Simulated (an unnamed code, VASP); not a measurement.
# Hf: VASP beside the unnamed code

Aim: how closely do two programs agree when they are given the same cell, functional and k mesh? The cell is taken from a series of runs on this material, whose earlier steps may have relaxed, scaled, displaced or heated it; both programs get it as it stands.

Calculated with the unnamed code; plane waves, with VASP 6.6.1 beside it; LDA.

### 1. The structure

Symmetry: Cmcm, No. 63, orthorhombic system. The conventional cell has a = 3.429 Å, b = 4.849 Å, c = 4.849 Å, α = 90.00°, β = 90.00°, γ = 90.00°. Hf has 10 Hf at 2.97 to 3.04 Å nearest.

Structure file:

```cif
data_structure
_symmetry_space_group_name_H-M 'P 1'
_symmetry_Int_Tables_number 1
_cell_length_a 2.9696
_cell_length_b 2.9696
_cell_length_c 4.8493
_cell_angle_alpha 90.000
_cell_angle_beta 90.000
_cell_angle_gamma 109.471
_cell_volume 40.32
loop_
_atom_site_label
_atom_site_type_symbol
_atom_site_fract_x
_atom_site_fract_y
_atom_site_fract_z
_atom_site_occupancy
Hf1 Hf 0.93401 0.06599 0.00000 1
Hf2 Hf 0.56599 0.43401 0.50000 1
```

### 2. VASP: single point, LDA, pair 1

With cell and atoms fixed, the geometry can't cause a difference; cores, projectors, grids and the points listed under the comparison can.

Lines of VASP's logs that name or quote its potential files are left out.

Input file INCAR:

```
SYSTEM = Hf
PREC = Accurate
ENCUT = 600
EDIFF = 1E-06
NELM = 120
ISMEAR = 1
SIGMA = 0.15
LREAL = .FALSE.
ALGO = Normal
GGA = PW92
NBANDS = 18
LASPH = .TRUE.
LORBIT = 11
LWAVE = .FALSE.
LCHARG = .FALSE.
ISIF = 2
GGA_COMPAT = .FALSE.
KPAR = 2
```

Input file POSCAR:

```
Hf
1.0
   -1.7144954714      1.7144954714      1.7144954714
    1.7144954714     -1.7144954714      1.7144954714
    3.4289909427      3.4289909427      0.0000000000
Hf
2
Direct
    0.9340114413      0.0659885587      0.0000000000
    0.5659885587      0.4340114413      0.5000000000
```

Input file KPOINTS:

```
Automatic mesh
0
Gamma
14 14 8
0 0 0
```

PAW data sets: Hf_sv (LDA family, release 64).

The run is started by

```sh
$ mpirun -np 2 vasp_std
```

Output:

```text
[banner, memory and clock lines left out]
running    2 mpi-ranks, on    1 nodes
 distrk:  each k-point on    1 cores,    2 groups
 distr:  one band on    1 cores,    1 groups

 POSCAR found type information on POSCAR Hf
 POSCAR found :  1 types and       2 ions
|                                                                             |
|               ----> ADVICE to this user running VASP <----                  |
|                                                                             |
|     You enforced a specific xc type in the INCAR file but a different       |
|     [... a line on the potential file left out ...]
|     I HOPE YOU KNOW WHAT YOU ARE DOING!                                     |
|                                                                             |

 LDA part: xc-table for (Slater(with rela. corr.)+PW92), standard interpolation
 POSCAR, INCAR and KPOINTS ok, starting setup
 FFT: planning ... GRIDC
 FFT: planning ... GRID_SOFT
 FFT: planning ... GRID
 WAVECAR not read
 entering main loop
       N       E                     dE             d eps       ncg     rms          rms(c)
DAV:   1     0.203484253655E+03    0.20348E+03   -0.15278E+04 10276   0.145E+03
DAV:   2    -0.209447684711E+02   -0.22443E+03   -0.21977E+03 12108   0.439E+02
DAV:   3    -0.280070370854E+02   -0.70623E+01   -0.69243E+01 13688   0.634E+01
DAV:   4    -0.280598533643E+02   -0.52816E-01   -0.52549E-01 12500   0.536E+00
DAV:   5    -0.280602866887E+02   -0.43332E-03   -0.43319E-03 13504   0.471E-01    0.482E+00
DAV:   6    -0.271629419719E+02    0.89734E+00   -0.90832E-01 11228   0.762E+00    0.263E+00
DAV:   7    -0.268730610255E+02    0.28988E+00   -0.85351E-01 11734   0.667E+00    0.652E-01
DAV:   8    -0.268691116056E+02    0.39494E-02   -0.17298E-02 11800   0.154E+00    0.752E-02
DAV:   9    -0.268689685416E+02    0.14306E-03   -0.92828E-04 13608   0.259E-01    0.313E-02
DAV:  10    -0.268689581564E+02    0.10385E-04   -0.24957E-05 12024   0.362E-02    0.332E-03
DAV:  11    -0.268689578734E+02    0.28300E-06   -0.17988E-06 10878   0.112E-02
   1 F= -.26868958E+02 E0= -.26869570E+02  d E =0.183585E-02
```

Hardware: 2 MPI ranks of Intel Xeon Platinum 8259CL at 2.50GHz (Skylake/Cascade Lake), shared host.

OUTCAR, selected parts (step 2):

```text
ion  position               nearest neighbor table
   1  0.934  0.066  0.000-   2 3.01   2 3.01   2 3.04   2 3.04   2 3.04   2 3.04
   2  0.566  0.434  0.500-   1 3.01   1 3.01   1 3.04   1 3.04   1 3.04   1 3.04

  LATTYP: Found a base centered orthorhombic cell.
 ALAT       =     3.4289909428
 B/A-ratio  =     1.4142135624
 C/A-ratio  =     1.4142135623

 Subroutine GETGRP returns: Found  8 space group operations
 (whereof  4 operations were pure point group operations)

The static configuration has the point symmetry C_2v.
 The point group associated with its full space group is D_2h.

 Found    285 irreducible k-points:

   k-points           NKPTS =    285   k-points in BZ     NKDIM =    285   number of bands    NBANDS=     18

   dimension x,y,z NGX =    24 NGY =   24 NGZ =   40
   dimension x,y,z NGXF=    48 NGYF=   48 NGZF=   80

   ENCUT  =  600.0 eV  44.10 Ry    6.64 a.u.   5.93  5.93  9.69*2*pi/ulx,y,z

   NELECT =      24.0000    total number of electrons

 k-points in reciprocal lattice and weights: Automatic mesh
   0.00000000  0.00000000  0.00000000       0.001
   0.07142857  0.00000000  0.00000000       0.003
   0.14285714  0.00000000  0.00000000       0.003
   0.21428571  0.00000000  0.00000000       0.003
   0.28571429  0.00000000  0.00000000       0.003
   0.35714286  0.00000000  0.00000000       0.003
   0.42857143  0.00000000  0.00000000       0.003
   0.50000000  0.00000000  0.00000000       0.001
   0.07142857  0.07142857  0.00000000       0.001
[...]
-0.42857143  0.42857143  0.50000000       0.001
   0.50000000  0.50000000  0.50000000       0.001

 average (electrostatic) potential at core
       1 -62.5293       2 -62.5293

 E-fermi :   7.3813

 k-point     1 :       0.0000    0.0000    0.0000
  band No.  band energies     occupation
    ...
      7     -22.0211      2.00000
      8     -21.9464      2.00000
      9       0.0880      2.00000
     10       3.6565      2.00000
     11       6.8243      2.00000
     12       8.3097     -0.00000
     13       9.0022     -0.00000
     14       9.2548     -0.00000
     15       9.5955     -0.00000
     16      10.9378      0.00000
    ...

 k-point     2 :       0.0714    0.0000    0.0000
  band No.  band energies     occupation
    ...
      7     -22.0297      2.00000
      8     -21.9644      2.00000
      9       0.2481      2.00000
     10       3.8118      2.00000
     11       6.8226      2.00000
     12       8.3357     -0.00000
     13       8.7230     -0.00000
     14       9.3347     -0.00000
     15       9.4926     -0.00000
     16      10.7242      0.00000
    ...

 k-point     3 :       0.1429    0.0000    0.0000
  band No.  band energies     occupation
    ...
      7     -22.0556      2.00000
      8     -21.9818      2.00000
      9       0.7078      2.00000
     10       4.2330      2.00000
     11       6.7917      2.00000
     12       8.0048     -0.00000
     13       8.3316     -0.00000
     14       9.2895     -0.00000
     15       9.6644     -0.00000
     16      10.3166     -0.00000
    ...

  Total        1.0386287      1.0386287      0.2417546     -1.1600478     -0.0000000     -0.0000000
  in kB       41.2735548     41.2735548      9.6069677    -46.0985698     -0.0000000     -0.0000000
  external PRESSURE =      30.7180257 kB  Pullay stress =       0.0000000 kB

  energy-cutoff  :      600.00
  volume of cell :       40.32
      direct lattice vectors                 reciprocal lattice vectors
    -1.714495471  1.714495471  1.714495471    -0.145815492  0.145815492  0.291630983
     1.714495471 -1.714495471  1.714495471     0.145815492 -0.145815492  0.291630983
     3.428990943  3.428990943  0.000000000     0.145815492  0.145815492  0.000000000

 POSITION                                       TOTAL-FORCE (eV/Angst)
 -----------------------------------------------------------------------------------
     -1.48822      1.48822      1.71450        -0.134657      0.134657      0.000000
      1.48822      1.94077      1.71450         0.134657     -0.134657      0.000000
 -----------------------------------------------------------------------------------
    total drift:                                0.000000     -0.000000      0.000000

  FREE ENERGIE OF THE ION-ELECTRON SYSTEM (eV)
  ---------------------------------------------------
  free  energy   TOTEN  =       -26.8689578734 eV

  energy  without entropy=      -26.8707937201  energy(sigma->0) =      -26.86956982

 total charge
# of ion       s       p       d       tot
------------------------------------------
    1        2.121   5.952   1.527   9.600
    2        2.121   5.952   1.527   9.600
--------------------------------------------------
tot          4.242  11.904   3.053  19.200

[... 3 further parts left out ...]
```

The run ends at a pressure of 3.07 GPa, with forces up to 0.19 eV/Å.

### 3. The unnamed code: single point, LDA, pair 1

Unnamed-code runs on norm-conserving files, of PseudoDojo where its log says so.

The same cell, functional (in two slightly different forms), mesh and smearing now go to the unnamed code, which takes its cutoff from its data sets.

Input file input.yaml:

```yaml
crystal:
  lattice:
    - [-1.7144954714, 1.7144954714, 1.7144954714]
    - [1.7144954714, -1.7144954714, 1.7144954714]
    - [3.4289909427, 3.4289909427, 0.0]
  atoms:
    - { symbol: Hf, position: [-0.0659885587, 0.0659885587, 0.0] }
    - { symbol: Hf, position: [0.5659885587, 0.4340114413, 0.5] }
kpoints:
  mp_grid: { grid: [14, 14, 8] }
hamiltonian:
  xc: lda
  pseudopotentials: { kind: nc }
scf:
  occupations: { method: methfessel_paxton, width: 0.15 }
output:
  forces: true
  stress: true
  eigenvalues: true
```

The run is started by

```sh
$ dft run input.yaml --threads 4 --pin off --max-ram 7168MiB --backend cpu --events-out ev --progress --plain --runs-dir out
```

Output:

```text
Engine: dft, aarch64-unknown-linux-gnu
Pseudopotentials: kind: nc
Pseudopotential: Hf, nc, valence charge 12, recommended cutoff 789.130201 eV (normal), Hf.nc.paw (PseudoDojo's, or run here from an input of PseudoDojo's: the run reads no file of this project's for it)
Functional definition: SPW92
  exchange = slater_x
  correlation = pw_c
Crystal: 2 atoms, lattice volume = 40.318 Å³
Basis set: ecut = 789.130201 eV, 1983 PW (Γ)
Bands: 16, of which v1, the nominal top of the filled ones, is band 12 counted from 1 (11 counted from 0)
Symmetry: 8 space group operations
Space group: Cmcm (ITA 63), of the structure as read, at distance tolerance 3.4e-5 Å
k-points: 285 of 1568
Non-local potential: Hf, projectors of the file, l = 0: 2, l = 1: 2, l = 2: 2, l = 3: 2
Initial density: superposition of atomic densities (chi_scale 0.1, normalization cell)
Initial wavefunctions: pseudopotential atomic-orbital guess
Functional: x = slater, c = lda
SCF iter   1: F=—  HF=-3071.998838 eV  |F-HF|=—  |Δ(HF+E_count)|=         —  Δρ=2.81e-2  dr2=3.67e-1  ethr=3.10e-3  ⟨swp⟩=6.0  Hψ=25541  notcnv=0
preconditioner: auto → none  [metal: Δε(μ)=0.006 eV  Ē_g=4.229 eV  σ=0.150 eV  W_gap=0.04  n_scr=6 (ndim 8)  ℏωp=16.5 eV  f_vac=0.000  D(μ)=1.49/eV (n_scr^D=6)  sad-step TF]
SCF iter   2: F=—  HF=-3071.909273 eV  |F-HF|=—  |Δ(HF+E_count)|=   8.96e-2  S|Δr|=    0.00e0  Δρ=1.77e-2  dr2=1.45e-1  ethr=1.53e-3  ⟨swp⟩=1.5  Hψ=7153  notcnv=0  defer=3
SCF iter   3: F=—  HF=-3071.855355 eV  |F-HF|=—  |Δ(HF+E_count)|=   5.39e-2  S|Δr|=    0.00e0  Δρ=8.01e-4  dr2=1.31e-4  ethr=6.03e-4  ⟨swp⟩=2.8  Hψ=8561  notcnv=0  defer=3
SCF iter   4: F=—  HF=-3071.855392 eV  |F-HF|=—  |Δ(HF+E_count)|=   3.76e-5  S|Δr|=    0.00e0  Δρ=2.18e-4  dr2=7.67e-6  ethr=5.47e-7  ⟨swp⟩=3.0  Hψ=9793  notcnv=0  defer=3
SCF iter   5: F=—  HF=-3071.855392 eV  |F-HF|=—  |Δ(HF+E_count)|=   5.03e-7  S|Δr|=    0.00e0  Δρ=3.69e-5  dr2=2.90e-7  ethr=3.19e-8  ⟨swp⟩=2.4  Hψ=8093  notcnv=0  defer=4
SCF iter   6: F=-3071.855392 eV  HF=-3071.855392 eV  |F-HF|=3.86e-9  |Δ(HF+E_count)|=   6.55e-8  S|Δr|=    0.00e0  Δρ=4.81e-6  dr2=5.58e-9  ethr=4.17e-10  ⟨swp⟩=9.4  Hψ=26418  notcnv=0
SCF 1 converged in 6 iterations: F = -3071.855392 eV  dr2 = 5.58e-9
SCF converged after 6 iterations
Stability not checked: this state was not tested for a lower state beside it, because cold or Methfessel-Paxton smearing, or corrected tetrahedra, fill the levels in a way that the test cannot read (fill_not_monotonic; see scf.lower_state_search)
Free energy (F): -3071.855392 eV
Harris-Foulkes:  -3071.855392 eV  (|F-HF|=3.86e-9)
Internal energy: -3071.857276 eV  (E = F + TS)
E sigma→0 (E₀):  -3071.855863 eV
Entropy (-TS):   0.001884 eV (0.942 meV/atom)
Fermi energy:    15.764396 eV
--- Per-component energies (eV) ---
  E_band       = -242.578721
  E_kinetic    = 796.074475
  E_local      = -1397.485873  (includes V_loc(G=0)·N_el)
  E_nonlocal   = 138.275112
  E_hartree    = 360.620693
  E_xc         = -771.692147
  E_vxc        = -500.683814  (∫ρ·V_xc dr)
  E_ewald      = -2197.649535
  E_smearing   = 0.001884  (= −TS)
  E_closure    = 0.000000  (closes the sum)
  Σ components = -3071.855392   (vs F -3071.855392, Δ=0.00e0)
--- Forces (eV/Å), atoms counted from 1 ---
  atom   1  Hf    -0.12632126     0.12632126     0.00000000
  atom   2  Hf     0.12632126    -0.12632126     0.00000000
  max |Σ_I F_I| component: 0.00e0 eV/Å
--- Stress (GPa, compression-positive) ---
        2.818636      -4.689511       0.000000
       -4.689511       2.818636      -0.000000
        0.000000      -0.000000      -0.194008
  P = ⅓ Tr σ = 1.8144 GPa (18.144 kbar)
--- Band table (eV; the first three rows and the last of 285) ---
  k-point 0: bands = [... 8 lower, 8.3692, 12.0100, 15.2216, 16.7098, 17.3328, 17.6571, 18.0016, 19.3443]
  k-point 1: bands = [... 8 lower, 8.5354, 11.9748, 15.2147, 16.5830, 17.0293, 17.5102, 18.2113, 19.0482]
  k-point 2: bands = [... 8 lower, 9.0128, 11.7981, 15.2338, 16.2686, 16.4342, 17.1099, 18.7846, 18.8202]
  k-point 284: bands = [... 8 lower, 12.7085, 12.7085, 14.8671, 14.8671, 17.4692, 17.4692, 18.4017, 18.4017]
```

Run time: 17 s. Hardware: 4 threads of Arm Neoverse N1, shared host.

The run ends at a pressure of 1.81 GPa, with forces up to 0.18 eV/Å.

### 4. Side by side

Known differences besides the potentials themselves: VASP's data sets are picked here by the valence electrons of the unnamed code's; the cutoff is 789.13 eV in the unnamed code and 600 eV in VASP; VASP's log shows a relativistic correction to its local exchange, the unnamed code's none. Total energies have different zeros and are not compared.

Both answers:

```tsv
quantity	unnamed code	VASP	difference
pressure (GPa)	1.81	3.07	-1.26
```

Forces (eV/Å; atoms numbered as in POSCAR):

```tsv
atom	unnamed code x, y, z	VASP x, y, z
Hf1	-0.126, 0.126, 0.000	-0.135, 0.135, 0.000
Hf2	0.126, -0.126, 0.000	0.135, -0.135, 0.000
```

The forces differ by 6.8 meV/Å r.m.s., which is 6.2 % of the r.m.s. force of 0.110 eV/Å (both taken over all components).

### 5. VASP: single point, LDA, pair 2

A single point takes one fixed geometry, so differences don't come from the geometry; what else differs is listed under the comparison.

Changes to INCAR since step 2:

```diff
@@ -2,3 +2,3 @@
 PREC = Accurate
-ENCUT = 600
+ENCUT = 500
 EDIFF = 1E-06
@@ -10,3 +10,3 @@
 GGA = PW92
-NBANDS = 18
+NBANDS = 16
 LASPH = .TRUE.
```

Input file POSCAR:

```
Hf
1.0
   -1.7144954714      1.7144954714      1.7144954714
    1.7144954714     -1.7144954714      1.7144954714
    3.4289909427      3.4289909427      0.0000000000
Hf
2
Direct
    0.9072035894      0.0927964106      0.0000000000
    0.5927964106      0.4072035894      0.5000000000
```

KPOINTS is that of step 2.

Potentials, in the order of the species: Hf_pv (LDA family, release 64).

The run is started by

```sh
$ mpirun -np 2 vasp_std
```

Output:

```text
[banner, memory and clock lines left out]
running    2 mpi-ranks, on    1 nodes
[...]
[... a notice as in an earlier step ...]

 LDA part: xc-table for (Slater(with rela. corr.)+PW92), standard interpolation
 POSCAR, INCAR and KPOINTS ok, starting setup
[...]
entering main loop
       N       E                     dE             d eps       ncg     rms          rms(c)
DAV:   1     0.463961695226E+02    0.46396E+02   -0.10855E+04  9120   0.116E+03
DAV:   2    -0.202438179079E+02   -0.66640E+02   -0.65224E+02 12232   0.252E+02
DAV:   3    -0.216676181986E+02   -0.14238E+01   -0.14186E+01 11960   0.257E+01
DAV:   4    -0.216772460283E+02   -0.96278E-02   -0.96151E-02 11592   0.256E+00
[...]
DAV:  10    -0.210763814033E+02    0.16288E-05   -0.46147E-05 10536   0.501E-02    0.174E-01
DAV:  11    -0.210763783122E+02    0.30911E-05   -0.68032E-06 10832   0.183E-02    0.697E-03
DAV:  12    -0.210763783115E+02    0.70986E-09   -0.30118E-07  6480   0.421E-03
   1 F= -.21076378E+02 E0= -.21076517E+02  d E =0.414934E-03
```

Parts of OUTCAR (step 5):

```text
  Total        1.7819244      1.7819244     -0.4829924     -1.2924202      0.0000000     -0.0000000
  in kB       70.8110202     70.8110202    -19.1933976    -51.3588526      0.0000000     -0.0000000
  external PRESSURE =      40.8095476 kB  Pullay stress =       0.0000000 kB

 POSITION                                       TOTAL-FORCE (eV/Angst)
 -----------------------------------------------------------------------------------
     -1.39630      1.39630      1.71450        -0.572401      0.572401      0.000000
      1.39630      2.03269      1.71450         0.572401     -0.572401      0.000000
 -----------------------------------------------------------------------------------
    total drift:                               -0.000000     -0.000000      0.000000

  FREE ENERGIE OF THE ION-ELECTRON SYSTEM (eV)
  ---------------------------------------------------
  free  energy   TOTEN  =       -21.0763783115 eV

  energy  without entropy=      -21.0767932459  energy(sigma->0) =      -21.07651662

[... 3 further parts left out ...]
[key lines of the parts left out:]
E-fermi :   5.3288
```

Harder data sets than Hf_pv exist (the GW ones), and pressures, volumes and forces can shift noticeably with them.

### 6. The unnamed code: single point, LDA, pair 2

The same cell, functional (in two slightly different forms), mesh and smearing now go to the unnamed code, which takes its cutoff from its data sets.

The cell is taken from a series of runs on this material, whose earlier steps may have relaxed, scaled, displaced or heated it; both programs get it as it stands.

input.yaml, the sections that differ from step 3:

```yaml
crystal:
  lattice:
    - [-1.7144954714, 1.7144954714, 1.7144954714]
    - [1.7144954714, -1.7144954714, 1.7144954714]
    - [3.4289909427, 3.4289909427, 0.0]
  atoms:
    - { symbol: Hf, position: [-0.0927964106, 0.0927964106, 0.0] }
    - { symbol: Hf, position: [0.5927964106, 0.4072035894, 0.5] }
# kpoints, hamiltonian, scf, output: as in step 3
```

The run is started by

```sh
$ dft run input.yaml --threads 4 --pin off --max-ram 7168MiB --backend cpu --events-out ev --progress --plain --runs-dir out
```

Output:

```text
[...]
Crystal: 2 atoms, lattice volume = 40.318 Å³
Basis set: ecut = 789.130201 eV, 1983 PW (Γ)
Bands: 16, of which v1, the nominal top of the filled ones, is band 12 counted from 1 (11 counted from 0)
Symmetry: 8 space group operations
[...]
k-points: 285 of 1568
[...]
--- Band table (eV; the first three rows and the last of 285) ---
  k-point 0: bands = [... 8 lower, 8.3846, 12.0594, 15.4560, 16.3247, 17.3375, 17.4193, 18.7304, 18.9659]
  k-point 1: bands = [... 8 lower, 8.5521, 12.0123, 15.4059, 16.2019, 17.0701, 17.2538, 18.7664, 18.9528]
  k-point 2: bands = [... 8 lower, 9.0318, 11.8126, 15.3188, 15.9165, 16.4899, 16.8446, 18.6358, 19.5320]
  k-point 284: bands = [... 8 lower, 12.4158, 12.4158, 14.9312, 14.9312, 17.4741, 17.4741, 18.7758, 18.7758]
[key lines of the parts left out:]
SCF converged after 6 iterations
Free energy (F): -3071.726050 eV
Fermi energy:    15.833800 eV
P = ⅓ Tr σ = 2.5478 GPa (25.478 kbar)
```

Elapsed: 18 s, on 4 threads of Arm Neoverse N1, shared host.

The run ends at a pressure of 2.55 GPa, with forces up to 0.80 eV/Å.

### 7. Comparison

What differs besides the data sets and the points named for the pairs above, as far as they apply: the data sets hold 24 valence electrons in the unnamed code (on norm-conserving files, of PseudoDojo where its log says so) and 20 in VASP; the cutoff is 789.13 eV in the unnamed code and 500 eV in VASP. Total energies have different zeros and are not compared.

The two programs side by side:

```tsv
quantity	unnamed code	VASP	difference
pressure (GPa)	2.55	4.08	-1.53
```

Forces (eV/Å; atoms numbered as in POSCAR):

```tsv
atom	unnamed code x, y, z	VASP x, y, z
Hf1	-0.568, 0.568, 0.000	-0.572, 0.572, 0.000
Hf2	0.568, -0.568, 0.000	0.572, -0.572, 0.000
```

The forces differ by 3.9 meV/Å r.m.s., which is 0.8 % of the r.m.s. force of 0.467 eV/Å (both taken over all components).

(Continued in part 2 of 2.)

[Lines on the potential files, build, host, timing and source positions are cut from VASP's logs without a mark.]

[Logs are printed without paths, hosts, clocks, repeated set-up lines and the standing remarks that a program may print on its own settings, such as how far it seeks lower states.]

[Hosts, paths, dates, database ids (printed as entryN), source tags and the programs' standing remarks are cut or masked in the printed files.]

[VASP runs that did not converge can be left out without a line of their own.]
